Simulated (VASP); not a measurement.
# NaNiO2 (C2/m) in VASP: single point with PBEsol+U

Aim: the single point of NaNiO2 with PBEsol+U.

Everything below comes from runs of VASP 6.6.1. Logs are shortened: lines on timing, memory, paths and dates and some standing lists are left out, and cuts for length are marked.

### 1 The cell of the first run

The structure is monoclinic, space group C2/m (No. 12). Conventional cell: a = 5.330 Å, b = 2.860 Å, c = 5.590 Å, α = 90.00°, β = 110.50°, γ = 90.00°. Na (site symmetry 2/m) has 6 O at 2.29 to 2.34 Å and 2 Na at 2.86 Å within 3.0 Å. Ni (site symmetry 2/m) has 6 O at 1.95 to 2.17 Å within 2.6 Å. O (site symmetry m) has 3 Ni at 1.95 to 2.17 Å and 3 Na at 2.29 to 2.34 Å within 2.6 Å.

### 2 Single point, PBEsol+U, collinear spin, antiferromagnetic start

Contents of INCAR:

```
PREC = Accurate
ENCUT = 520
EDIFF = 1E-6
ISMEAR = 0
SIGMA = 0.05
LREAL = F
LASPH = T
NELM = 150
ALGO = Normal
ISIF = 2
LWAVE = F
LCHARG = F
ISPIN = 2
MAGMOM = 0 0 2 -2 0 0 0 0
LORBIT = 11
LMAXMIX = 4
LDAU = T
LDAUTYPE = 2
LDAUL = -1 2 -1
LDAUU = 0 6.2 0
LDAUJ = 0 0 0
LDAUPRINT = 1
GGA = PS
NBANDS = 43
```

Contents of KPOINTS:

```
Automatic mesh
0
Gamma
  4 8 4
```

Contents of POSCAR:

```
NaNiO2
1.0
    5.3300000000     -2.8600000000      0.0000000000
    2.6650000000      1.4300000000      0.0000000000
   -1.9576592612      0.0000000000      5.2359975379
Na Ni O
2 2 4
Direct
    0.2500000000      0.5000000000      0.5000000000
    0.7500000000      0.5000000000      0.5000000000
    0.0000000000      0.0000000000      0.0000000000
    0.5000000000      0.0000000000      0.0000000000
    0.1390000000      0.2780000000      0.7950000000
    0.3610000000      0.7220000000      0.2050000000
    0.6390000000      0.2780000000      0.7950000000
    0.8610000000      0.7220000000      0.2050000000
```

Potentials or basis: VASP PAW PBE potentials, release 64 (Na_pv, Ni, O).

Command:

```console
cat potpaw_PBE.64/Na_pv/POTCAR potpaw_PBE.64/Ni/POTCAR potpaw_PBE.64/O/POTCAR > POTCAR
mpirun -np 1 vasp_std > vasp.out
```

OUTCAR:

```text
PREC = Accurate
   ENCUT = 520
   EDIFF = 1E-6
   ISMEAR = 0
   LREAL = F
   LASPH = T
   NELM = 150
   ISIF = 2
   ISPIN = 2
   LORBIT = 11
   GGA = PS

 ion  position               nearest neighbor table
   1  0.250  0.500  0.500-   5 2.29   6 2.29   8 2.29   7 2.29   6 2.34   5 2.34
   2  0.750  0.500  0.500-   7 2.29   8 2.29   6 2.29   5 2.29   8 2.34   7 2.34
   3  0.000  0.000  0.000-   6 1.95   7 1.95   8 1.95   5 1.95   8 2.17   5 2.17   4 2.86   4 2.86
                             4 3.02   4 3.02
   4  0.500  0.000  0.000-   5 1.95   8 1.95   6 1.95   7 1.95   6 2.17   7 2.17   3 2.86   3 2.86
                             3 3.02   3 3.02
   5  0.139  0.278  0.795-   4 1.95   3 1.95   3 2.17   1 2.29   2 2.29   1 2.34
   6  0.361  0.722  0.205-   3 1.95   4 1.95   4 2.17   1 2.29   2 2.29   1 2.34
   7  0.639  0.278  0.795-   3 1.95   4 1.95   4 2.17   2 2.29   1 2.29   2 2.34
   8  0.861  0.722  0.205-   4 1.95   3 1.95   3 2.17   2 2.29   1 2.29   2 2.34

  LATTYP: Found a triclinic cell.
 ALAT       =     3.0244214323
 B/A-ratio  =     2.3573052346
 C/A-ratio  =     3.5055004680
 COS(alpha) =     0.0058595858
 COS(beta)  =     0.6629197473
 COS(gamma) =     0.6661678006

  Lattice vectors:

 A1 = (   2.6650000000,   1.4300000000,   0.0000000000)
 A2 = (   4.6226592612,   1.4300000000,  -5.2359975379)
 A3 = (   3.3723407388,   8.5800000000,   5.2359975379)

Analysis of symmetry for initial positions (statically):
=====================================================================
 Subroutine PRICEL returns following result:

  LATTYP: Found a base centered monoclinic cell.
 ALAT       =     5.3300000000
 B/A-ratio  =     0.5365853659
 C/A-ratio  =     1.0487804878
 COS(beta)  =    -0.3502073813
[... 12 lines left out ...]
 Subroutine GETGRP returns: Found  2 space group operations
 (whereof  2 operations were pure point group operations)
 out of a pool of  2 trial point group operations.

The static configuration has the point symmetry S_2 .

Analysis of symmetry for dynamics (positions and initial velocities):
=====================================================================
 Subroutine PRICEL returns following result:

  LATTYP: Found a base centered monoclinic cell.
 ALAT       =     5.3300000000
 B/A-ratio  =     0.5365853659
 C/A-ratio  =     1.0487804878
 COS(beta)  =    -0.3502073813
[... 12 lines left out ...]
 Subroutine GETGRP returns: Found  2 space group operations
 (whereof  2 operations were pure point group operations)
 out of a pool of  2 trial point group operations.

The dynamic configuration has the point symmetry S_2 .

Analysis of structural, dynamic, and magnetic symmetry:
=====================================================================
 Subroutine PRICEL returns following result:

  LATTYP: Found a base centered monoclinic cell.
 ALAT       =     5.3300000000
 B/A-ratio  =     0.5365853659
 C/A-ratio  =     1.0487804878
 COS(beta)  =    -0.3502073813
[... 12 lines left out ...]
 Subroutine GETGRP returns: Found  2 space group operations
 (whereof  2 operations were pure point group operations)
 out of a pool of  2 trial point group operations.

The overall configuration has the point symmetry S_2 .

 Subroutine INISYM returns: Found  2 space group operations
 (whereof  2 operations are pure point group operations),
 and found     2 'primitive' translations

----------------------------------------------------------------------------------------

                                     Primitive cell
[... 185 lines left out ...]
  o =  0.9839  v =  0.1029 -0.0389 -0.8058  0.4314  0.3904  0.0000  0.0000  0.0000  0.0000  0.0000      0.0000  0.0000  0.0000  0.0000  0.0000  0.0000  0.0000  0.0000  0.0000  0.0000
  o =  0.9843  v =  0.0000  0.0000  0.0000  0.0000  0.0000  0.8030 -0.5631 -0.1706  0.0634  0.0701      0.0000  0.0000  0.0000  0.0000  0.0000  0.0000  0.0000  0.0000  0.0000  0.0000
  o =  0.9859  v =  0.8248 -0.5552  0.0890 -0.0390 -0.0459  0.0000  0.0000  0.0000  0.0000  0.0000      0.0000  0.0000  0.0000  0.0000  0.0000  0.0000  0.0000  0.0000  0.0000  0.0000
  o =  0.9923  v =  0.0032 -0.0004 -0.5819 -0.5282 -0.6183  0.0000  0.0000  0.0000  0.0000  0.0000      0.0000  0.0000  0.0000  0.0000  0.0000  0.0000  0.0000  0.0000  0.0000  0.0000
  o =  0.9926  v =  0.0000  0.0000  0.0000  0.0000  0.0000  0.0189 -0.0118  0.5774  0.4806  0.6596      0.0000  0.0000  0.0000  0.0000  0.0000  0.0000  0.0000  0.0000  0.0000  0.0000
  o =  1.0355  v = -0.0045  0.0079  0.0603  0.7302 -0.6805  0.0000  0.0000  0.0000  0.0000  0.0000      0.0000  0.0000  0.0000  0.0000  0.0000  0.0000  0.0000  0.0000  0.0000  0.0000

atom =   4  type =  2  l = 2

 onsite density matrix

spin component  1

  0.7888 -0.2805  0.0042 -0.0038 -0.0001
 -0.2805  0.5815  0.0068 -0.0010 -0.0045
  0.0042  0.0068  0.9827 -0.0337  0.0333
 -0.0038 -0.0010 -0.0337  0.5159  0.3769
 -0.0001 -0.0045  0.0333  0.3769  0.6887

spin component  2

  0.8975 -0.1320 -0.0032  0.0018  0.0010
 -0.1320  0.7886 -0.0050  0.0034  0.0012
 -0.0032 -0.0050  0.9869  0.0049  0.0009
  0.0018  0.0034  0.0049  1.0137 -0.0229
  0.0010  0.0012  0.0009 -0.0229  1.0110

 occupancies and eigenvectors

  o =  0.2127  v = -0.0023  0.0048 -0.0611 -0.7804  0.6223  0.0000  0.0000  0.0000  0.0000  0.0000      0.0000  0.0000  0.0000  0.0000  0.0000  0.0000  0.0000  0.0000  0.0000  0.0000
  o =  0.3859  v =  0.5716  0.8204 -0.0132  0.0077  0.0042  0.0000  0.0000  0.0000  0.0000  0.0000      0.0000  0.0000  0.0000  0.0000  0.0000  0.0000  0.0000  0.0000  0.0000  0.0000
  o =  0.7000  v =  0.0000  0.0000  0.0000  0.0000  0.0000 -0.5560 -0.8308 -0.0209  0.0131  0.0062      0.0000  0.0000  0.0000  0.0000  0.0000  0.0000  0.0000  0.0000  0.0000  0.0000
  o =  0.9821  v = -0.1677  0.0982 -0.7960  0.3948  0.4156  0.0000  0.0000  0.0000  0.0000  0.0000      0.0000  0.0000  0.0000  0.0000  0.0000  0.0000  0.0000  0.0000  0.0000  0.0000
  o =  0.9839  v =  0.0000  0.0000  0.0000  0.0000  0.0000  0.1029 -0.0389 -0.8058  0.4314  0.3904      0.0000  0.0000  0.0000  0.0000  0.0000  0.0000  0.0000  0.0000  0.0000  0.0000
  o =  0.9843  v =  0.8030 -0.5631 -0.1706  0.0634  0.0701  0.0000  0.0000  0.0000  0.0000  0.0000      0.0000  0.0000  0.0000  0.0000  0.0000  0.0000  0.0000  0.0000  0.0000  0.0000
  o =  0.9859  v =  0.0000  0.0000  0.0000  0.0000  0.0000  0.8248 -0.5552  0.0890 -0.0390 -0.0459      0.0000  0.0000  0.0000  0.0000  0.0000  0.0000  0.0000  0.0000  0.0000  0.0000
  o =  0.9923  v =  0.0000  0.0000  0.0000  0.0000  0.0000  0.0032 -0.0004 -0.5819 -0.5282 -0.6183      0.0000  0.0000  0.0000  0.0000  0.0000  0.0000  0.0000  0.0000  0.0000  0.0000
  o =  0.9926  v =  0.0189 -0.0118  0.5774  0.4806  0.6596  0.0000  0.0000  0.0000  0.0000  0.0000      0.0000  0.0000  0.0000  0.0000  0.0000  0.0000  0.0000  0.0000  0.0000  0.0000
  o =  1.0355  v =  0.0000  0.0000  0.0000  0.0000  0.0000 -0.0045  0.0079  0.0603  0.7302 -0.6805      0.0000  0.0000  0.0000  0.0000  0.0000  0.0000  0.0000  0.0000  0.0000  0.0000

 number of electron      57.9999961 magnetization       0.0000000

 Free energy of the ion-electron system (eV)
  ---------------------------------------------------
  ext. energy  EPLUGINS =         0.00000000
  ---------------------------------------------------
  free energy    TOTEN  =       -39.79364568 eV

  energy without entropy =      -39.79364567  energy(sigma->0) =      -39.79364568

 E-fermi :   3.7684     XC(G=0): -11.4668

 val. band max:        3.6061952996   @ k =   0.0000   0.0000   0.5000
 cond. band min:       3.9362957135   @ k =  -0.2500   0.1250   0.2500
 fundamental gap:      0.3301004138
 Fermi energy:         3.7684222392

 spin component 1

 k-point     1 :       0.0000    0.0000    0.0000
  band No.  band energies     occupation
      1     -17.9701      1.00000
      2     -17.8190      1.00000
      3     -17.6868      1.00000
      4     -17.6637      1.00000
      5     -17.6241      1.00000
      6     -17.6213      1.00000
[... 2105 lines left out ...]
     40      16.9419      0.00000
     41      17.8934      0.00000

 [... further k-points ...]

 [bands above 41 left out]

------------------------ aborting loop because EDIFF is reached ----------------------------------------

  FORCE on cell =-STRESS in cart. coord.  units (eV):
  Direction    XX          YY          ZZ          XY          YZ          ZX
  --------------------------------------------------------------------------------------
  -------------------------------------------------------------------------------------
  Total       -3.2825418     -4.8880092     -3.7639273     -0.0158595      0.0008389     -1.4703928
  in kB      -65.8913144    -98.1182782    -75.5542908     -0.3183522      0.0168398    -29.5155773
  external PRESSURE =     -79.8546278 kB  Pullay stress =       0.0000000 kB

 VOLUME and BASIS-vectors are now :
 -----------------------------------------------------------------------------
  energy-cutoff  :      520.00
  volume of cell :       79.82
      direct lattice vectors                 reciprocal lattice vectors
     5.330000000 -2.860000000  0.000000000     0.093808630 -0.174825175  0.035073610
     2.665000000  1.430000000  0.000000000     0.187617261  0.349650350  0.070147219
    -1.957659261  0.000000000  5.235997538     0.000000000  0.000000000  0.190985575

 POSITION                                       TOTAL-FORCE (eV/Angst)
 -----------------------------------------------------------------------------------
      1.68617      0.00000      2.61800        -0.000000      0.000000      0.000000
      4.35117     -1.43000      2.61800         0.000000      0.000000      0.000000
      0.00000      0.00000      0.00000        -0.000000      0.000000      0.000000
      2.66500     -1.43000      0.00000         0.000000     -0.000000      0.000000
     -0.07460     -0.00000      4.16262         0.421990      0.003453      1.164309
      3.44694      0.00000      1.07338        -0.421990     -0.003453     -1.164309
      2.59040     -1.43000      4.16262         0.421990      0.003453      1.164309
      6.11194     -1.43000      1.07338        -0.421990     -0.003453     -1.164309
 -----------------------------------------------------------------------------------
    total drift:                               -0.000000     -0.000000      0.000000

  FREE ENERGIE OF THE ION-ELECTRON SYSTEM (eV)
  ---------------------------------------------------
  free  energy   TOTEN  =       -39.7936456845 eV

  energy  without entropy=      -39.7936456723  energy(sigma->0) =      -39.79364568

 total charge

# of ion       s       p       d       tot
------------------------------------------
    1        0.072   6.014   0.000   6.086
    2        0.072   6.014   0.000   6.086
    3        0.407   0.557   8.225   9.189
    4        0.407   0.557   8.225   9.189
    5        1.558   3.385   0.000   4.942
    6        1.558   3.385   0.000   4.942
    7        1.558   3.385   0.000   4.942
    8        1.558   3.385   0.000   4.942
--------------------------------------------------
tot          7.189  26.681  16.450  50.320

 magnetization (x)

# of ion       s       p       d       tot
------------------------------------------
    1        0.000   0.000   0.000   0.000
    2        0.000   0.000   0.000   0.000
    3        0.009   0.005   1.139   1.153
    4       -0.009  -0.005  -1.139  -1.153
    5        0.004   0.053   0.000   0.057
    6       -0.004  -0.053   0.000  -0.057
    7       -0.004  -0.053   0.000  -0.057
    8        0.004   0.053   0.000   0.057
--------------------------------------------------
tot          0.000   0.000   0.000   0.000
```

Run time: 11 min. Hardware: 1 thread of Intel Xeon 6975P-C, shared host; peak memory 0.47 GiB.

Results:

```
Free energy                                           : -39.7936 eV
Pressure                                              : -8.0 GPa
Largest force                                         : 1.238 eV/Å
Band gap on the k mesh                                : 0.33 eV
Net moment                                            : 0.00 μB per cell
Site moments                                          : Na +0.00; Ni +1.15, -1.15; O +0.06, -0.06 μB
Valence electrons inside the program's atomic spheres : Na 6.09; Ni 9.19; O 4.94
```

Forces on the atoms (eV/Å):
```
Na   0.000  0.000  0.000
Na   0.000  0.000  0.000
Ni   0.000  0.000  0.000
Ni   0.000  0.000  0.000
O    0.422  0.003  1.164
O   -0.422 -0.003 -1.164
O    0.422  0.003  1.164
O   -0.422 -0.003 -1.164
```

Levels at points of the mesh, in eV from the valence-band top:
Spin up:
```tsv
k point	band 25	band 26	band 27	band 28	band 29	band 30	band 31	band 32	band 33	band 34
(0.00, 0.00, 0.00)	-1.51	-1.05	-0.84	-0.61	-0.09	0.89	2.65	3.19	4.73	8.46
(0.50, 0.00, 0.00)	-1.40	-1.19	-0.99	-0.78	-0.37	0.46	2.17	3.16	7.00	7.17
(0.00, 0.50, 0.00)	-1.81	-1.79	-1.74	-1.37	-0.22	0.89	2.63	3.29	8.38	9.85
(0.50, 0.50, 0.00)	-2.03	-1.81	-1.67	-1.38	-0.47	0.38	2.26	3.23	9.23	9.26
(0.00, 0.00, 0.50)	-1.65	-1.49	-0.91	-0.75	0.00	1.02	2.72	3.26	6.86	6.93
(0.50, 0.00, 0.50)	-1.41	-1.34	-0.95	-0.94	-0.52	0.46	2.14	3.19	7.63	7.64
(0.00, 0.50, 0.50)	-2.05	-1.74	-1.64	-1.55	-0.34	0.97	2.67	3.25	8.33	9.51
(0.50, 0.50, 0.50)	-2.02	-1.85	-1.63	-1.52	-0.60	0.51	2.35	3.20	9.07	9.11
```
Spin down:
```
           k point  band 26  band 27  band 28  band 29  band 30  band 31  band 32  band 33
(0.00, 0.00, 0.00)    -1.05    -0.84    -0.61    -0.09     0.89     2.65     3.19     4.73
(0.50, 0.00, 0.00)    -1.19    -0.99    -0.78    -0.37     0.46     2.17     3.16     7.00
(0.00, 0.50, 0.00)    -1.79    -1.74    -1.37    -0.22     0.89     2.63     3.29     8.38
(0.50, 0.50, 0.00)    -1.81    -1.67    -1.38    -0.47     0.38     2.26     3.23     9.23
(0.00, 0.00, 0.50)    -1.49    -0.91    -0.75     0.00     1.02     2.72     3.26     6.86
(0.50, 0.00, 0.50)    -1.34    -0.95    -0.94    -0.52     0.46     2.14     3.19     7.63
(0.00, 0.50, 0.50)    -1.74    -1.64    -1.55    -0.34     0.97     2.67     3.25     8.33
(0.50, 0.50, 0.50)    -1.85    -1.63    -1.52    -0.60     0.51     2.35     3.20     9.07
```

Eigenvalues of the final occupation matrices:
```csv
site,spin,trace,eigenvalues
site 3 d,1,4.70,0.70 0.98 0.99 0.99 1.04
site 3 d,2,3.56,0.21 0.39 0.98 0.98 0.99
site 4 d,1,3.56,0.21 0.39 0.98 0.98 0.99
site 4 d,2,4.70,0.70 0.98 0.99 0.99 1.04
```

Caveat: the PAW data sets were made with another functional, which shifts forces and pressure a little. A k mesh can miss the band edges.
